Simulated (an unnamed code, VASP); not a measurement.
# Be (Beryllium): VASP beside the unnamed code

Aim: how closely do two programs agree when they are given the same cell, functional and k mesh? The cell is taken from a series of runs on this material, whose earlier steps may have relaxed, scaled, displaced or heated it; both programs get it as it stands.

Calculated with the unnamed code; plane waves, with VASP 6.6.1 beside it; PBEsol.

### Step 1. The structure

It takes space group P6_3/mmc (No. 194, hexagonal). The conventional cell has a = 2.255 Å, b = 2.255 Å, c = 3.558 Å, α = 90.00°, β = 90.00°, γ = 120.00°. Nearest to Be lie 12 Be at 2.20 to 2.26 Å.

### Step 2. The unnamed code: relaxation of cell and atoms, PBEsol

The unnamed code runs on its default PAW (the set named soft_2) files.

The relaxed volume is the usual yardstick between codes: in a stiff, nearly cubic crystal its relative difference is about their pressure difference at one cell divided by the bulk modulus.

input.yaml reads:

```yaml
crystal:
  lattice:
    - [2.2550681473, 0.0, 0.0]
    - [-1.1275340737, 1.9529463028, 0.0]
    - [0.0, 0.0, 3.5583492325]
  atoms:
    - { symbol: Be, position: [0.3333333333, 0.6666666667, 0.25] }
    - { symbol: Be, position: [0.6666666667, 0.3333333333, 0.75] }
kpoints:
  mp_grid: { grid: [24, 24, 12] }
hamiltonian:
  xc: pbesol
scf:
  occupations: { method: methfessel_paxton, width: 0.2 }
output:
  forces: true
  stress: true
  eigenvalues: true
relax:
  adjacent_minimum: "off"
  f_tol: 0.001
  max_steps: 60
  cell: { stress_tol: 0.01 }
```

Run with:

```console
$ dft run input.yaml --threads 4 --pin off --max-ram 7168MiB --backend cpu --events-out ev --progress --plain --runs-dir out
```

Numbers of over 12 decimals in the logs are rounded to 6 here.

Output:

```text
Engine: dft, aarch64-unknown-linux-gnu
Pseudopotentials: kind: paw
Pseudopotential: Be, paw, valence charge 2, recommended cutoff 420 eV (normal), Be.paw
Functional definition: PBEsol
  exchange = pbesol_x
  correlation = pbesol_c
Crystal: 2 atoms, lattice volume = 15.671 Å³
Basis set: ecut = 420 eV, 311 PW (Γ), exchange–correlation on 32×32×48 points (8 copies of the dense FFT grid, shifted against one another)
Bands: 6, of which v1, the nominal top of the filled ones, is band 2 counted from 1 (1 counted from 0)
Symmetry: 24 space group operations
Space group: P63/mmc (ITA 194), of the structure as read, at distance tolerance 2.5e-5 Å
k-points: 427 of 6912
Non-local potential: Be, projectors of the file, l = 0: 2, l = 1: 2, l = 2: 1
PAW form: soft (Blöchl's): semilocal exchange-correlation on the pseudo side does not see the compensation charge
PAW frozen core: Be, regenerated for the run's functional, and the local potential with it (the file was generated under x = pbe(κ = 0.804, μ = 0.219515), c = pbe(β = 0.066725))
PAW one-centre angular grid: Be, 110 points (default); XC on 64 Gauss nodes
Initial density: superposition of atomic densities (neutral atoms: chi_scale 0, normalization atom), corrected by the library's trained network
Initial wavefunctions: pseudopotential atomic-orbital guess
Functional: x = pbesol(κ = 0.804, μ = 0.123457), c = pbesol(β = 0.046)
SCF iter   1: F=—  HF=-180.698501 eV  |F-HF|=—  |Δ(HF+E_count)|=         —  Δρ=1.53e-3  dr2=2.77e-4  ethr=1.77e-3  ⟨swp⟩=5.3  Hψ=21521  notcnv=0
preconditioner: auto → none  [metal: Δε(μ)=0.035 eV  Ē_g=12.977 eV  σ=0.200 eV  W_gap=0.15  n_scr=2 (ndim 8)  ℏωp=18.8 eV  f_vac=0.000  D(μ)=0.22/eV (n_scr^D=0)  sad-step TF]
SCF iter   2: F=—  HF=-180.698435 eV  |F-HF|=—  |Δ(HF+E_count)|=   6.65e-5  S|Δr|=    0.00e0  Δρ=9.36e-4  dr2=1.06e-4  ethr=6.91e-6  ⟨swp⟩=1.3  Hψ=6113  notcnv=0
SCF iter   3: F=—  HF=-180.698379 eV  |F-HF|=—  |Δ(HF+E_count)|=   5.61e-5  S|Δr|=    0.00e0  Δρ=2.48e-5  dr2=4.19e-8  ethr=2.64e-6  ⟨swp⟩=1.0  Hψ=2586  notcnv=0
SCF iter   4: F=—  HF=-180.698422 eV  |F-HF|=—  |Δ(HF+E_count)|=   4.32e-5  S|Δr|=    0.00e0  Δρ=6.56e-6  dr2=5.38e-9  ethr=1.05e-9  ⟨swp⟩=5.0  Hψ=13241  notcnv=0
SCF iter   5: F=-180.698422 eV  HF=-180.698422 eV  |F-HF|=4.66e-12  |Δ(HF+E_count)|=   1.53e-9  S|Δr|=    0.00e0  Δρ=3.94e-7  dr2=1.77e-11  ethr=1.34e-10  ⟨swp⟩=2.0  Hψ=7237  notcnv=0
SCF 1 converged in 5 iterations: F = -180.698422 eV  dr2 = 1.77e-11
  greatest PAW one-centre occupation: 0.362 electrons in one spin orbital (limit 2), on the Be atom at site 1 (counted from 0), in its partial waves of l = 0
relax step   1: F+E_penalty+E_count = -180.69842191 eV  Δ(F+E_penalty+E_count) = +0.000e0 eV  max|allowed force component| = 7.401e-17 eV/Å  Δτ_max = 0.0000 Å  P = +0.013 GPa  Ω = 15.671 Å³  (5 SCF iters, dr2 threshold 1.00e-7 eV, accepted)
[...]
relax step   2: F+E_penalty+E_count = -180.69848443 eV  Δ(F+E_penalty+E_count) = -6.252e-5 eV  max|allowed force component| = 9.252e-17 eV/Å  Δτ_max = 0.0000 Å  P = +0.015 GPa  Ω = 15.674 Å³  energy of the carried Pulay correction = -1.096e-6 eV  (3 SCF iters, dr2 threshold 2.00e-7 eV, accepted)
[...]
relax step   3: F+E_penalty+E_count = -180.69848502 eV  Δ(F+E_penalty+E_count) = -5.919e-7 eV  max|allowed force component| = 8.327e-17 eV/Å  Δτ_max = 0.0000 Å  P = +0.006 GPa  Ω = 15.675 Å³  energy of the carried Pulay correction = -1.434e-6 eV  (3 SCF iters, dr2 threshold 5.72e-9 eV, accepted)
[...]
relax step   4: F+E_penalty+E_count = -180.69848583 eV  Δ(F+E_penalty+E_count) = -8.105e-7 eV  max|allowed force component| = 1.480e-16 eV/Å  Δτ_max = 0.0000 Å  P = +0.006 GPa  Ω = 15.675 Å³  stress off target by 5.81e-3 GPa  SCF on the basis re-selected at this cell (its energy is not comparable with the rows above)  (4 SCF iters)
basis re-selected at this cell: Δ(F+E_penalty+E_count) = -8.105e-7 eV, ΔP = -0.000 GPa vs the last step (what re-selecting the basis moved, of the pressure what is left beyond the Pulay correction that the steps carried, after the strain that the cell walked since its last selection, with what the two solves' SCF thresholds leave and, on support functions, any second-order correction that the steps lacked; it is no m [...]
SCF converged after 4 iterations
Stability not checked: this state was not tested for a lower state beside it, because cold or Methfessel-Paxton smearing, or corrected tetrahedra, fill the levels in a way that the test cannot read (fill_not_monotonic; see scf.lower_state_search)
Free energy (F): -180.698486 eV
Harris-Foulkes:  -180.698486 eV  (|F-HF|=5.68e-14)
Internal energy: -180.698000 eV  (E = F + TS)
E sigma→0 (E₀):  -180.698364 eV
Entropy (-TS):   -0.000486 eV (-0.243 meV/atom)
Fermi energy:    8.150340 eV
--- Per-component energies (eV) ---
  E_band       = 12.409598
  E_kinetic    = 42.377515
  E_local      = 5.690564  (includes V_loc(G=0)·N_el)
  E_nonlocal   = 8.865971
  E_hartree    = 0.082374
  E_xc         = -39.526183
  E_vxc        = -41.948235  (∫ρ·V_xc dr)
  E_paw        = -114.476437  (= ΣΔE_a)
  E_vpaw       = -2.740965  (= ΣTr[D̂ρ^β])
  E_aug_tail   = -0.000001  (compensation charges beyond the density's cutoff)
  E_ewald      = -83.730866
  E_core_change = 0.019063  (= ΣΔE_core)
  E_smearing   = -0.000486  (= −TS)
  E_closure    = 0.000000  (closes the sum)
  Σ components = -180.698486   (vs F -180.698486, Δ=0.00e0)
--- Forces (eV/Å), atoms counted from 1 ---
  atom   1  Be    -0.00000000    -0.00000000     0.00000000
  atom   2  Be     0.00000000     0.00000000    -0.00000000
  max |Σ_I F_I| component: 7.40e-17 eV/Å
--- Stress (GPa, compression-positive) ---
        0.005807      -0.000000      -0.000000
       -0.000000       0.005807       0.000000
       -0.000000       0.000000       0.005288
  P = ⅓ Tr σ = 0.0056 GPa (0.056 kbar)
--- Band table (eV; the first three rows and the last of 427) ---
  k-point 0: bands = ["-3.1956", "3.7040", "9.3441", "24.2760", "24.2760", "27.1447"]
  k-point 1: bands = ["-3.1354", "3.3459", "9.8437", "24.3315", "24.3315", "27.1260"]
  k-point 2: bands = ["-2.9548", "2.5217", "11.0906", "24.4950", "24.4950", "27.0598"]
  k-point 426: bands = ["7.0394", "7.0394", "8.5242", "8.5242", "14.5635", "14.5635"]
--- Relaxed structure (3 steps of the walk, 3 accepted, 1 SCFs on fresh bases) ---
  F+E_penalty+E_count = -180.69848583 eV   max|allowed force component| = 1.480e-16 eV/Å   (the final SCF, on the basis selected at the relaxed cell)
  cell:  # Å, volume = 15.6754 Å³
    - [2.257063, 2.8893039651790715e-11, 0.0]
    - [-1.128532, 1.954674, 0.0]
    - [0.0, 0.0, 3.553046]
  atoms:
    - { symbol: Be, position: [0.333333, 0.666667, 0.250000] }
    - { symbol: Be, position: [0.666667, 0.333333, 0.75] }
```

Run time: 3.7 s. Hardware: 4 threads of Arm Neoverse V1, shared host; peak memory 0.35 GiB.

Reading the cycles: dr2 is the Hartree energy of the density residual (eV), the measure of convergence; HF is the Harris–Foulkes estimate of the energy, which meets the free energy F at convergence.

### Step 3. VASP: relaxation of cell and atoms, PBEsol

The same cell, functional, mesh and smearing now go to VASP, with its own data sets.

Lines of VASP's logs that name or quote its potential files are left out.

INCAR reads:

```
SYSTEM = Be
PREC = Accurate
ENCUT = 600
EDIFF = 1E-07
NELM = 120
ISMEAR = 1
SIGMA = 0.2
LREAL = .FALSE.
ALGO = Normal
GGA = PS
NBANDS = 8
LORBIT = 11
LWAVE = .FALSE.
LCHARG = .FALSE.
ISIF = 3
IBRION = 2
NSW = 80
EDIFFG = -0.005
LASPH = .TRUE.
GGA_COMPAT = .FALSE.
NELMIN = 4
KPAR = 2
```

POSCAR reads:

```
Be
1.0
    2.2550680000      0.0000000000      0.0000000000
   -1.1275340000      1.9529460000      0.0000000000
    0.0000000000      0.0000000000      3.5583490000
Be
2
Direct
    0.3333333334      0.6666666668      0.2500000000
    0.6666666668      0.3333333334      0.7500000000
```

KPOINTS reads:

```
Automatic mesh
0
Gamma
24 24 12
0 0 0
```

PAW data sets: Be (PBE family, release 64).

Run with:

```console
$ mpirun -np 2 vasp_std
```

Output:

```text
[banner, memory and clock lines left out]
running    2 mpi-ranks, on    1 nodes
 distrk:  each k-point on    1 cores,    2 groups
 distr:  one band on    1 cores,    1 groups

 POSCAR found type information on POSCAR Be
 POSCAR found :  1 types and       2 ions
|                                                                             |
|               ----> ADVICE to this user running VASP <----                  |
|                                                                             |
|     You enforced a specific xc type in the INCAR file but a different       |
|     [... a line on the potential file left out ...]
|     I HOPE YOU KNOW WHAT YOU ARE DOING!                                     |
|                                                                             |

 LDA part: xc-table for (Slater+PW92), standard interpolation
 POSCAR, INCAR and KPOINTS ok, starting setup
 FFT: planning ... GRIDC
 FFT: planning ... GRID_SOFT
 FFT: planning ... GRID
 WAVECAR not read
 entering main loop
       N       E                     dE             d eps       ncg     rms          rms(c)
DAV:   1    -0.321921985074E+01   -0.32192E+01   -0.19994E+03  6880   0.466E+02
DAV:   2    -0.800752484910E+01   -0.47883E+01   -0.46429E+01 11072   0.562E+01
DAV:   3    -0.802748406039E+01   -0.19959E-01   -0.19814E-01  7344   0.305E+00
DAV:   4    -0.802751678582E+01   -0.32725E-04   -0.32725E-04 10136   0.909E-02
DAV:   5    -0.802751678846E+01   -0.26384E-08   -0.22071E-08  7392   0.528E-04    0.125E+00
DAV:   6    -0.800413830185E+01    0.23378E-01   -0.26607E-03  7192   0.580E-01    0.762E-01
DAV:   7    -0.799438273453E+01    0.97556E-02   -0.37505E-03  7672   0.596E-01    0.146E-02
DAV:   8    -0.799438051504E+01    0.22195E-05   -0.12001E-05  7672   0.279E-02    0.619E-03
DAV:   9    -0.799438119665E+01   -0.68161E-06   -0.45253E-07  8768   0.493E-03    0.469E-04
DAV:  10    -0.799438118797E+01    0.86724E-08   -0.35882E-10  5640   0.143E-04
   1 F= -.79943812E+01 E0= -.79942085E+01  d E =-.799438E+01
 curvature:   0.00 expect dE= 0.000E+00 dE for cont linesearch  0.000E+00
 trial: gam= 0.00000 g(F)=  0.398E-47 g(S)=  0.193E-03 ort = 0.000E+00 (trialstep = 0.100E+01)
 search vector abs. value=  0.193E-03
 bond charge predicted
       N       E                     dE             d eps       ncg     rms          rms(c)
DAV:   1    -0.799449845097E+01   -0.11725E-03   -0.73743E-04  7968   0.181E-01    0.105E-02
DAV:   2    -0.799449665847E+01    0.17925E-05   -0.26671E-06  8232   0.124E-02    0.639E-03
DAV:   3    -0.799449499330E+01    0.16652E-05   -0.58594E-07  8480   0.518E-03    0.216E-04
DAV:   4    -0.799449497581E+01    0.17485E-07   -0.40064E-09  4216   0.485E-04
   2 F= -.79944950E+01 E0= -.79943294E+01  d E =-.113788E-03
 trial-energy change:   -0.000114  1 .order   -0.000115   -0.000193   -0.000038
 step:   1.2667(harm=  1.2466)  dis= 0.00000  next Energy=    -7.994500 (dE=-0.119E-03)
 bond charge predicted
       N       E                     dE             d eps       ncg     rms          rms(c)
DAV:   1    -0.799449982146E+01   -0.48282E-05   -0.52371E-05  7984   0.481E-02    0.280E-03
DAV:   2    -0.799449959136E+01    0.23009E-06   -0.18945E-07  8216   0.330E-03    0.170E-03
DAV:   3    -0.799449931279E+01    0.27858E-06   -0.41348E-08  5688   0.138E-03    0.590E-05
DAV:   4    -0.799449930728E+01    0.55068E-08   -0.55762E-10  3424   0.199E-04
   3 F= -.79944993E+01 E0= -.79943359E+01  d E =-.118119E-03
 curvature:  -0.62 expect dE=-0.202E-06 dE for cont linesearch -0.259E-07
 trial: gam= 0.01642 g(F)=  0.103E-48 g(S)=  0.326E-06 ort =-0.284E-05 (trialstep = 0.105E+01)
 search vector abs. value=  0.285E-06
 reached required accuracy - stopping structural energy minimisation
```

OUTCAR, selected parts (step 3):

```text
ion  position               nearest neighbor table
   1  0.333  0.667  0.250-   2 2.20   2 2.20   2 2.20   2 2.20   2 2.20   2 2.20
   2  0.667  0.333  0.750-   1 2.20   1 2.20   1 2.20   1 2.20   1 2.20   1 2.20

  LATTYP: Found a hexagonal cell.
 ALAT       =     2.2550680000
 C/A-ratio  =     1.5779342352

 Subroutine GETGRP returns: Found 24 space group operations
 (whereof 12 operations were pure point group operations)

The static configuration has the point symmetry D_3d.
 The point group associated with its full space group is D_6h.

 Found    427 irreducible k-points:

   k-points           NKPTS =    427   k-points in BZ     NKDIM =    427   number of bands    NBANDS=      8

   dimension x,y,z NGX =    18 NGY =   18 NGZ =   28
   dimension x,y,z NGXF=    36 NGYF=   36 NGZF=   56

   ENCUT  =  600.0 eV  44.10 Ry    6.64 a.u.   4.50  4.50  7.11*2*pi/ulx,y,z

   NELECT =       4.0000    total number of electrons

 k-points in reciprocal lattice and weights: Automatic mesh
   0.00000000  0.00000000  0.00000000       0.000
   0.04166667  0.00000000  0.00000000       0.001
   0.08333333  0.00000000  0.00000000       0.001
   0.12500000  0.00000000  0.00000000       0.001
   0.16666667  0.00000000  0.00000000       0.001
   0.20833333  0.00000000  0.00000000       0.001
   0.25000000  0.00000000  0.00000000       0.001
   0.29166667  0.00000000  0.00000000       0.001
   0.33333333  0.00000000  0.00000000       0.001
[...]
0.33333333  0.29166667  0.50000000       0.002
   0.33333333  0.33333333  0.50000000       0.000

 average (electrostatic) potential at core
       1 -32.7653       2 -32.7653

 E-fermi :   7.0218

 k-point     1 :       0.0000    0.0000    0.0000
  band No.  band energies     occupation
      1      -4.3133      2.00000
      2       2.5825      2.00000
      3       8.2082     -0.00000
      4      23.1199      0.00000
      5      23.1199      0.00000
      6      25.9774      0.00000
      7      25.9774      0.00000
    ...

 k-point     2 :       0.0417    0.0000    0.0000
  band No.  band energies     occupation
      1      -4.2635      2.00000
      2       2.6483      2.00000
      3       8.2225     -0.00000
      4      22.6896      0.00000
      5      22.7817      0.00000
      6      25.9864      0.00000
      7      26.1705      0.00000
    ...

 k-point     3 :       0.0833    0.0000    0.0000
  band No.  band energies     occupation
      1      -4.1138      2.00000
      2       2.8453      2.00000
      3       8.2636     -0.00000
      4      21.5598      0.00000
      5      22.0198      0.00000
      6      25.9799      0.00000
      7      26.4749      0.00000
    ...

  Total       -0.0012303     -0.0012303     -0.0032373      0.0000000     -0.0000000      0.0000000
  in kB       -0.1253423     -0.1253423     -0.3298245      0.0000000     -0.0000000      0.0000000
  external PRESSURE =      -0.1935031 kB  Pullay stress =       0.0000000 kB

  energy-cutoff  :      600.00
  volume of cell :       15.73
      direct lattice vectors                 reciprocal lattice vectors
     2.259385790  0.000000000  0.000000000     0.442598163  0.255534192 -0.000000000
    -1.129692895  1.956685315 -0.000000000     0.000000000  0.511068383 -0.000000000
     0.000000000  0.000000000  3.557119578    -0.000000000 -0.000000000  0.281126338

 POSITION                                       TOTAL-FORCE (eV/Angst)
 -----------------------------------------------------------------------------------
      0.00000      1.30446      0.88928        -0.000000     -0.000000     -0.000000
      1.12969      0.65223      2.66784         0.000000      0.000000      0.000000
 -----------------------------------------------------------------------------------
    total drift:                                0.000000      0.000000     -0.000000

  FREE ENERGIE OF THE ION-ELECTRON SYSTEM (eV)
  ---------------------------------------------------
  free  energy   TOTEN  =        -7.9944993073 eV

  energy  without entropy=       -7.9940091282  energy(sigma->0) =       -7.99433591

 reached required accuracy - stopping structural energy minimisation

 total charge
# of ion       s       p       d       tot
------------------------------------------
    1        0.406   0.780   0.000   1.186
    2        0.406   0.780   0.000   1.186
--------------------------------------------------
tot          0.813   1.560   0.000   2.372

[... 3 further parts left out ...]
```

CONTCAR:

```
Be
   1.00000000000000
     2.2593857898452718    0.0000000000000000    0.0000000000000000
    -1.1296928949226359    1.9566853146874865   -0.0000000000000000
     0.0000000000000000    0.0000000000000000    3.5571195778756555
  Be
     2
Direct
     0.3333333333999988    0.6666666667999976    0.2500000000000000
     0.6666666667999976    0.3333333333999988    0.7500000000000000
```

### Step 4. Side by side

Known differences besides the potentials themselves: the cutoff is 420 eV in the unnamed code and 600 eV in VASP; the unnamed code makes its cores anew for this functional, VASP keeps those of its PBE data sets; the unnamed code adds a Pulay correction to the stress that steers its cell, VASP none. Total energies have different zeros and are not compared.

The two programs side by side:

```tsv
quantity	unnamed code	VASP	difference
volume (Å³)	15.68	15.73	-0.32 %
edge a after relaxation, in the typed setting (Å)	2.257	2.259	-0.10 %
edge c after relaxation, in the typed setting (Å)	3.553	3.557	-0.12 %
```

(Part 1 of 2 ends here.)

[Lines on the potential files, build, host, timing and source positions are cut from VASP's logs without a mark.]

[Logs are printed without paths, hosts, clocks, repeated set-up lines and the standing remarks that a program may print on its own settings, such as how far it seeks lower states.]

[Hosts, paths, dates, database ids (printed as entryN), source tags and the programs' standing remarks are cut or masked in the printed files.]

[VASP runs that did not converge can be left out without a line of their own.]
